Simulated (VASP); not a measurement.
# Gallium with PBEsol: from relaxation to properties, part 5 of 5

What structure does Gallium take at this level, and what are its properties? The start is a cell from a database of measured crystal structures.

VASP 6.6.1; PBEsol; plane waves and PAW (Ga_d).

So far. Step 6 (Density of states (PBEsol)): The finer mesh and the other smearing move the Fermi level by -0.04 eV from the 5×5×5 run, a small shift, which tests the Fermi level alone. Of the states within 0.3 eV of the Fermi level, the largest shares in the PAW spheres are Ga p 45 %, Ga s 8 % and Ga d 5 %. The rest lies in smaller channels or between the spheres. The relaxed cell has a, b, c = 4.497, 7.512, 4.479 Å (conventional setting).

### 8. Vibrations at Γ (PBEsol)

Zone-centre modes test whether the atoms sit at a minimum within this cell. IBRION = 8 takes the force constants from linear response, which needs tightly converged orbitals.

The input, INCAR:

```
SYSTEM = Ga
PREC = Accurate
ENCUT = 400
EDIFF = 1E-08
NELM = 100
ISMEAR = 1
SIGMA = 0.2
LREAL = .FALSE.
ALGO = Normal
GGA = PS
NBANDS = 32
LORBIT = 11
LWAVE = .FALSE.
LCHARG = .FALSE.
KPAR = 4
IBRION = 8
ISIF = 2
```

The input, POSCAR:

```
Ga
1.0
    2.2483898121     -3.7560758114      0.0000000000
    2.2483898121      3.7560758114      0.0000000000
    0.0000000000      0.0000000000      4.4791184990
Ga
4
Direct
    0.8435631203      0.1564368797      0.0867302800
    0.6564368797      0.3435631203      0.5867302800
    0.1564368797      0.8435631203      0.9132697200
    0.3435631203      0.6564368797      0.4132697200
```

The input, KPOINTS:

```
Automatic mesh
0
Gamma
10 10 9
0 0 0
```

PAW data sets: Ga_d (PBE family, release 64).

The run is started by

```
> mpirun -np 4 vasp_std
```

The log of the run:

```text
[... set-up lines as in an earlier step ...]
 entering main loop
       N       E                     dE             d eps       ncg     rms          rms(c)
DAV:   1     0.323660695597E+03    0.32366E+03   -0.22488E+04 10088   0.267E+03
DAV:   2     0.229845725173E+02   -0.30068E+03   -0.29481E+03 10456   0.501E+02
DAV:   3    -0.126490727371E+02   -0.35634E+02   -0.35377E+02 11296   0.139E+02
DAV:   4    -0.135826382314E+02   -0.93357E+00   -0.93250E+00 11224   0.272E+01
DAV:   5    -0.136025608537E+02   -0.19923E-01   -0.19918E-01 12096   0.395E+00    0.279E+00
DAV:   6    -0.134347119706E+02    0.16785E+00   -0.35584E-01 12096   0.852E+00    0.144E+00
DAV:   7    -0.133990117126E+02    0.35700E-01   -0.80764E-02 14056   0.313E+00    0.367E-01
DAV:   8    -0.133954777125E+02    0.35340E-02   -0.16660E-02 11272   0.145E+00    0.468E-02
DAV:   9    -0.133955670580E+02   -0.89345E-04   -0.10679E-03 11608   0.370E-01    0.257E-02
DAV:  10    -0.133955671453E+02   -0.87299E-07   -0.23787E-04 11744   0.185E-01    0.518E-03
DAV:  11    -0.133955676305E+02   -0.48516E-06   -0.41630E-05 11864   0.820E-02    0.548E-03
DAV:  12    -0.133955668139E+02    0.81658E-06   -0.96526E-06 11928   0.383E-02    0.543E-04
DAV:  13    -0.133955669640E+02   -0.15005E-06   -0.11514E-06 13768   0.766E-03    0.326E-04
DAV:  14    -0.133955669395E+02    0.24414E-07   -0.43998E-08  9992   0.137E-03    0.163E-04
DAV:  15    -0.133955669280E+02    0.11563E-07   -0.51058E-09  6904   0.791E-04    0.801E-05
DAV:  16    -0.133955669157E+02    0.12282E-07   -0.12464E-09  6304   0.308E-04    0.206E-05
DAV:  17    -0.133955669157E+02   -0.27285E-10   -0.39803E-10  5880   0.230E-04
   1 F= -.13395567E+02 E0= -.13395847E+02  d E =0.839494E-03
 Linear response reoptimize wavefunctions to high precision
DAV:   1    -0.133955669156E+02    0.14370E-09   -0.11071E-10  5960   0.970E-05
DAV:   2    -0.133955669156E+02   -0.27285E-10   -0.43214E-11  5528   0.659E-05
 Linear response DOF=           3
 Linear response progress:
  Degree of freedom:   1/  3
       N       E                     dE             d eps       ncg     rms          rms(c)
RMM:   1    -0.166281278960E+00   -0.16628E+00    0.82987E-02 38608   0.538E+00
RMM:   2    -0.166503155701E+00   -0.22188E-03   -0.39888E-02 50894   0.127E+00    0.438E-02
RMM:   3    -0.166392987311E+00    0.11017E-03   -0.43251E-03 52247   0.422E-01    0.271E-02
RMM:   4    -0.166350615805E+00    0.42372E-04   -0.90456E-04 53905   0.165E-01    0.452E-03
RMM:   5    -0.166340561231E+00    0.10055E-04   -0.10797E-04 54299   0.606E-02    0.256E-03
RMM:   6    -0.166346663553E+00   -0.61023E-05   -0.73310E-05 54885   0.245E-02    0.810E-04
RMM:   7    -0.166343108534E+00    0.35550E-05   -0.91790E-06 55010   0.103E-02    0.779E-04
RMM:   8    -0.166348210099E+00   -0.51016E-05   -0.56628E-06 54644   0.450E-03    0.111E-04
RMM:   9    -0.166349862134E+00   -0.16520E-05   -0.64979E-06 55339   0.201E-03    0.440E-05
RMM:  10    -0.166349247473E+00    0.61466E-06   -0.65503E-08 55592   0.944E-04    0.177E-05
RMM:  11    -0.166349612765E+00   -0.36529E-06   -0.11111E-06 55156   0.457E-04    0.100E-05
RMM:  12    -0.166349725794E+00   -0.11303E-06   -0.47646E-08 55284   0.232E-04    0.425E-06
RMM:  13    -0.166349746955E+00   -0.21161E-07   -0.19906E-07 54921   0.121E-04    0.176E-06
RMM:  14    -0.166349773968E+00   -0.27013E-07   -0.29439E-08 55548   0.676E-05    0.160E-06
RMM:  15    -0.166349751045E+00    0.22923E-07   -0.23114E-08 54873   0.403E-05    0.139E-06
RMM:  16    -0.166349777297E+00   -0.26252E-07   -0.15666E-08 54285   0.270E-05    0.375E-07
RMM:  17    -0.166349770916E+00    0.63805E-08    0.24743E-09 48084   0.193E-05    0.266E-07
 first order change of Fermi-energy  -0.45784E-03
 force on displaced ion       1 direction 1 :  -3.326  -0.004   0.001
 Linear response progress:
  Degree of freedom:   2/  3
       N       E                     dE             d eps       ncg     rms          rms(c)
RMM:   1    -0.167655045325E+00   -0.16766E+00    0.48772E-02 21647   0.548E+00
RMM:   2    -0.165983919601E+00    0.16711E-02   -0.37344E-02 28117   0.132E+00    0.467E-02
RMM:   3    -0.166074299320E+00   -0.90380E-04   -0.37837E-03 29203   0.421E-01    0.281E-02
RMM:   4    -0.165970074880E+00    0.10422E-03   -0.60501E-04 29277   0.164E-01    0.650E-03
RMM:   5    -0.165991832435E+00   -0.21758E-04   -0.16815E-04 29651   0.682E-02    0.327E-03
RMM:   6    -0.165993181575E+00   -0.13491E-05   -0.35163E-05 30611   0.255E-02    0.153E-03
RMM:   7    -0.165998734958E+00   -0.55534E-05   -0.12096E-05 26166   0.109E-02    0.517E-04
RMM:   8    -0.166000333069E+00   -0.15981E-05   -0.20874E-06 28421   0.587E-03    0.163E-04
RMM:   9    -0.166002758305E+00   -0.24252E-05   -0.20047E-06 30432   0.247E-03    0.723E-05
RMM:  10    -0.166002131193E+00    0.62711E-06   -0.13964E-07 29859   0.106E-03    0.457E-05
RMM:  11    -0.166002524813E+00   -0.39362E-06   -0.15985E-07 30575   0.502E-04    0.210E-05
RMM:  12    -0.166002900341E+00   -0.37553E-06   -0.32833E-07 27365   0.271E-04    0.947E-06
RMM:  13    -0.166002826961E+00    0.73380E-07   -0.11726E-08 27649   0.155E-04    0.792E-06
RMM:  14    -0.166002982783E+00   -0.15582E-06   -0.12718E-07 31207   0.839E-05    0.243E-06
RMM:  15    -0.166002952906E+00    0.29877E-07   -0.10723E-08 30052   0.443E-05    0.546E-07
RMM:  16    -0.166002955526E+00   -0.26199E-08   -0.17890E-08 29804   0.272E-05    0.671E-07
 first order change of Fermi-energy  -0.20665E+00
 force on displaced ion       1 direction 2 :   0.000  -6.642  -1.189
 Linear response progress:
  Degree of freedom:   3/  3
       N       E                     dE             d eps       ncg     rms          rms(c)
RMM:   1    -0.168751374616E+00   -0.16875E+00    0.70399E-02 21385   0.547E+00
RMM:   2    -0.167281577570E+00    0.14698E-02   -0.39461E-02 27984   0.135E+00    0.424E-02
RMM:   3    -0.167365327440E+00   -0.83750E-04   -0.43852E-03 28989   0.456E-01    0.258E-02
RMM:   4    -0.167320295632E+00    0.45032E-04   -0.94127E-04 29442   0.185E-01    0.735E-03
RMM:   5    -0.167333547343E+00   -0.13252E-04   -0.88010E-05 29727   0.728E-02    0.386E-03
RMM:   6    -0.167346241566E+00   -0.12694E-04   -0.92311E-06 30427   0.273E-02    0.153E-03
RMM:   7    -0.167353966277E+00   -0.77247E-05   -0.77996E-06 26885   0.112E-02    0.631E-04
RMM:   8    -0.167356794572E+00   -0.28283E-05    0.12033E-06 28029   0.606E-03    0.170E-04
RMM:   9    -0.167358351091E+00   -0.15565E-05    0.14557E-06 30933   0.262E-03    0.561E-05
RMM:  10    -0.167358869203E+00   -0.51811E-06    0.14195E-08 28918   0.108E-03    0.161E-05
RMM:  11    -0.167358996350E+00   -0.12715E-06   -0.40620E-08 30714   0.499E-04    0.903E-06
RMM:  12    -0.167359180243E+00   -0.18389E-06    0.23094E-07 28935   0.239E-04    0.120E-05
RMM:  13    -0.167359105959E+00    0.74284E-07   -0.47439E-08 28856   0.132E-04    0.605E-06
RMM:  14    -0.167359162752E+00   -0.56793E-07    0.22502E-08 31512   0.682E-05    0.202E-06
RMM:  15    -0.167359188077E+00   -0.25324E-07    0.25122E-08 29738   0.374E-05    0.830E-07
RMM:  16    -0.167359198454E+00   -0.10377E-07   -0.72379E-09 26914   0.248E-05    0.274E-07
RMM:  17    -0.167359204940E+00   -0.64858E-08    0.11476E-09 28993   0.180E-05    0.204E-07
 first order change of Fermi-energy  -0.11284E+00
 force on displaced ion       1 direction 3 :   0.000  -1.200  -4.839
 Linear response finished
```

Wall time 6.3 min (4 MPI ranks of Intel Xeon 6975P-C (Granite Rapids), shared host); peak memory 5 GiB; 25 min of CPU time.

OUTCAR, selected parts (step 8):

```text
   k-points           NKPTS =    155   k-points in BZ     NKDIM =    155   number of bands    NBANDS=     32

   NELECT =      52.0000    total number of electrons

  Total       -0.1008881      0.3343832     -0.0164014      0.0000000      0.0000000      0.0000000
  in kB       -2.1365935      7.0815207     -0.3473455      0.0000000      0.0000000      0.0000000
  external PRESSURE =       1.5325272 kB  Pullay stress =       0.0000000 kB

 POSITION                                       TOTAL-FORCE (eV/Angst)
 -----------------------------------------------------------------------------------
      2.24839     -2.58090      0.38848         0.000000     -0.029845     -0.014535
      2.24839     -1.17518      2.62803         0.000000      0.029845     -0.014535
      2.24839      2.58090      4.09064         0.000000      0.029845      0.014535
      2.24839      1.17518      1.85108         0.000000     -0.029845      0.014535
 -----------------------------------------------------------------------------------
    total drift:                               -0.000000      0.000000     -0.000000

 Eigenvectors and eigenvalues of the dynamical matrix
 ----------------------------------------------------

   1 f  =    7.061293 THz    44.367411 2PiTHz  235.539372 cm-1    29.203147 meV
             X         Y         Z           dx          dy          dz
      2.248390 -2.580898  0.388475    -0.000000   -0.490437   -0.097324
      2.248390 -1.175178  2.628034    -0.000000    0.490437   -0.097324
      2.248390  2.580898  4.090643     0.000000    0.490437    0.097324
      2.248390  1.175178  1.851084     0.000000   -0.490437    0.097324

   2 f  =    6.443640 THz    40.486583 2PiTHz  214.936690 cm-1    26.648741 meV
             X         Y         Z           dx          dy          dz
      2.248390 -2.580898  0.388475     0.000000   -0.427025   -0.260096
      2.248390 -1.175178  2.628034     0.000000   -0.427025    0.260096
      2.248390  2.580898  4.090643     0.000000    0.427025    0.260096
      2.248390  1.175178  1.851084    -0.000000    0.427025   -0.260096

   3 f  =    5.687515 THz    35.735711 2PiTHz  189.715080 cm-1    23.521661 meV
             X         Y         Z           dx          dy          dz
      2.248390 -2.580898  0.388475     0.500000   -0.000000   -0.000000
      2.248390 -1.175178  2.628034     0.500000    0.000000    0.000000
      2.248390  2.580898  4.090643    -0.500000    0.000000   -0.000000
      2.248390  1.175178  1.851084    -0.500000    0.000000    0.000000

   4 f  =    5.584893 THz    35.090917 2PiTHz  186.291977 cm-1    23.097251 meV
             X         Y         Z           dx          dy          dz
      2.248390 -2.580898  0.388475    -0.000000    0.000791   -0.499999
      2.248390 -1.175178  2.628034    -0.000000    0.000791    0.499999
      2.248390  2.580898  4.090643     0.000000    0.000791   -0.499999
      2.248390  1.175178  1.851084     0.000000    0.000791    0.499999

   5 f  =    4.651429 THz    29.225789 2PiTHz  155.154965 cm-1    19.236755 meV
             X         Y         Z           dx          dy          dz
      2.248390 -2.580898  0.388475    -0.000000   -0.260096    0.427025
      2.248390 -1.175178  2.628034     0.000000   -0.260096   -0.427025
      2.248390  2.580898  4.090643    -0.000000    0.260096   -0.427025
      2.248390  1.175178  1.851084     0.000000    0.260096    0.427025

   6 f  =    3.397255 THz    21.345582 2PiTHz  113.320224 cm-1    14.049911 meV
             X         Y         Z           dx          dy          dz
      2.248390 -2.580898  0.388475     0.500000   -0.000000    0.000000
      2.248390 -1.175178  2.628034    -0.500000    0.000000   -0.000000
      2.248390  2.580898  4.090643     0.500000   -0.000000    0.000000
      2.248390  1.175178  1.851084    -0.500000    0.000000    0.000000

   7 f  =    2.951999 THz    18.547954 2PiTHz   98.468075 cm-1    12.208480 meV
             X         Y         Z           dx          dy          dz
      2.248390 -2.580898  0.388475     0.000000    0.499999   -0.000878
      2.248390 -1.175178  2.628034    -0.000000   -0.499999   -0.000878
      2.248390  2.580898  4.090643     0.000000    0.499999   -0.000878
      2.248390  1.175178  1.851084     0.000000   -0.499999   -0.000878

   8 f  =    2.837718 THz    17.829906 2PiTHz   94.656071 cm-1    11.735852 meV
             X         Y         Z           dx          dy          dz
      2.248390 -2.580898  0.388475     0.000000    0.097324   -0.490437
      2.248390 -1.175178  2.628034     0.000000   -0.097324   -0.490437
      2.248390  2.580898  4.090643    -0.000000   -0.097324    0.490437
      2.248390  1.175178  1.851084     0.000000    0.097324    0.490437

   9 f  =    1.656863 THz    10.410380 2PiTHz   55.267015 cm-1     6.852233 meV
             X         Y         Z           dx          dy          dz
      2.248390 -2.580898  0.388475    -0.500000    0.000000    0.000000
      2.248390 -1.175178  2.628034     0.500000    0.000000   -0.000000
      2.248390  2.580898  4.090643     0.500000    0.000000    0.000000
      2.248390  1.175178  1.851084    -0.500000    0.000000    0.000000

  10 f/i=    0.000000 THz     0.000000 2PiTHz    0.000001 cm-1     0.000000 meV
             X         Y         Z           dx          dy          dz
      2.248390 -2.580898  0.388475     0.500000    0.000000   -0.000000
      2.248390 -1.175178  2.628034     0.500000    0.000000   -0.000000
      2.248390  2.580898  4.090643     0.500000    0.000000   -0.000000
      2.248390  1.175178  1.851084     0.500000    0.000000   -0.000000

  11 f/i=    0.005181 THz     0.032555 2PiTHz    0.172830 cm-1     0.021428 meV
             X         Y         Z           dx          dy          dz
      2.248390 -2.580898  0.388475     0.000000    0.000878    0.499999
      2.248390 -1.175178  2.628034     0.000000   -0.000878    0.499999
      2.248390  2.580898  4.090643     0.000000    0.000878    0.499999
      2.248390  1.175178  1.851084     0.000000   -0.000878    0.499999

  12 f/i=    0.008838 THz     0.055530 2PiTHz    0.294801 cm-1     0.036551 meV
             X         Y         Z           dx          dy          dz
      2.248390 -2.580898  0.388475     0.000000   -0.499999   -0.000791
      2.248390 -1.175178  2.628034     0.000000   -0.499999    0.000791
      2.248390  2.580898  4.090643     0.000000   -0.499999   -0.000791
      2.248390  1.175178  1.851084     0.000000   -0.499999    0.000791

 ELASTIC MODULI CONTR FROM IONIC RELAXATION (kBar)
 Direction    XX          YY          ZZ          XY          YZ          ZX
 --------------------------------------------------------------------------------
 XX        -126.3327    201.9103    -95.0996      0.0000     -0.0000      0.0000
 YY         201.9103   -322.8974    149.6591     -0.0000      0.0000     -0.0000
 ZZ         -95.0996    149.6591    -99.4210      0.0000      0.0000     -0.0000
 XY           0.0000     -0.0000      0.0000    -40.9252      0.0000      0.0000
 YZ           0.0000     -0.0000      0.0000      0.0000   -187.7532      0.0000
 ZX           0.0000     -0.0000     -0.0000      0.0000      0.0000    -13.8459
 --------------------------------------------------------------------------------

[... 7 parts as in an earlier step ...]

[... 3 further parts left out ...]
```

Energies printed during the response cycles are not total energies of the cell.

This step gave:

```yaml
irreducible_k_points: 155
pressure_of_the_cell: 0.1533 GPa
largest_force_of_the_cell: 0.03320 eV/Å
fermi_energy: 5.119 eV
```

Modes at Γ:

```tsv
mode	frequency (cm⁻¹)	symmetry
1	-0.3	acoustic
2	-0.2	acoustic
3	0.0	acoustic
4	55.3	Bg
5	94.7	Ag
6	98.5	Bu
7	113.3	Au
8	155.2	Bg
9	186.3	Bu
10	189.7	Bg
11	214.9	Bg
12	235.5	Ag
```

Displacements in mode 4 (55.3 cm⁻¹), the largest set to 1:
```
Ga1 -1.00  0.00  0.00
Ga2  1.00  0.00  0.00
Ga3  1.00  0.00  0.00
Ga4 -1.00  0.00  0.00
```

Displacements in mode 11 (214.9 cm⁻¹), the largest set to 1:
```
Ga1  0.00 -1.00 -0.61
Ga2  0.00 -1.00  0.61
Ga3  0.00  1.00  0.61
Ga4  0.00  1.00 -0.61
```

The three acoustic modes lie within 0.3 cm⁻¹ of zero, and all others are real. By the characters of their eigenvectors the optical modes sort into (cm⁻¹) Raman active: Bg 55, Ag 95, Bg 155, Bg 190, Bg 215, Ag 236; infrared active: Bu 98, Bu 186; silent: Au 113. B labels carry no number here, since it depends on the setting of the axes. With a centre of inversion no mode is active in both.

### 9. What came out

| Quantity | Value |
| --- | --- |
| relaxed volume | 18.91 Å³/atom |
| relaxed conventional cell a, b, c | 4.497, 7.512, 4.479 Å |
| space group after relaxing, within 0.02 Å | Cmce (No. 64) |
| band gap | none, a metal |
| DOS at the Fermi level | 0.386 states/eV/cell |
| largest field gradient Vzz | -42.42 V/Å² on Ga1 |
| highest zone-centre mode | 236 cm⁻¹ |

**Reading.** With PBEsol, Gallium relaxes to 18.91 Å³/atom in space group Cmce (held by the symmetry of the run) and comes out as a metal. Against the listed cell the volume lies -3.5 % (a -0.6 %, b -1.9 %, c -1.0 %). Band structure (PBEsol): Of the bands kept, 4 cross the Fermi level on this path. Vibrations at Γ (PBEsol): The highest mode in this list at Γ lies at 235.5 cm⁻¹. Spin-orbit coupling is left out; it would split some degenerate bands. The k-sampling is coarse for a metal, so the Fermi level, pressures and the shape of the cell carry errors. Modes at Γ alone can't show that the crystal is stable at other wave vectors. No search among competing phases was made. All values are for a static lattice at zero temperature.

[Lines on the potential files, build, host, timing and source positions are cut from VASP's logs without a mark.]

[Logs are printed without paths, hosts, clocks, repeated set-up lines and the standing remarks that a program may print on its own settings, such as how far it seeks lower states.]

[Hosts, paths, dates, database ids (printed as entryN), source tags and the programs' standing remarks are cut or masked in the printed files.]

[A measured line is paired with the nearest computed mode of its activity, which favours agreement.]

[In band tables of VASP the shares of atoms and orbitals are scaled to a sum of 1 inside the atoms' spheres.]
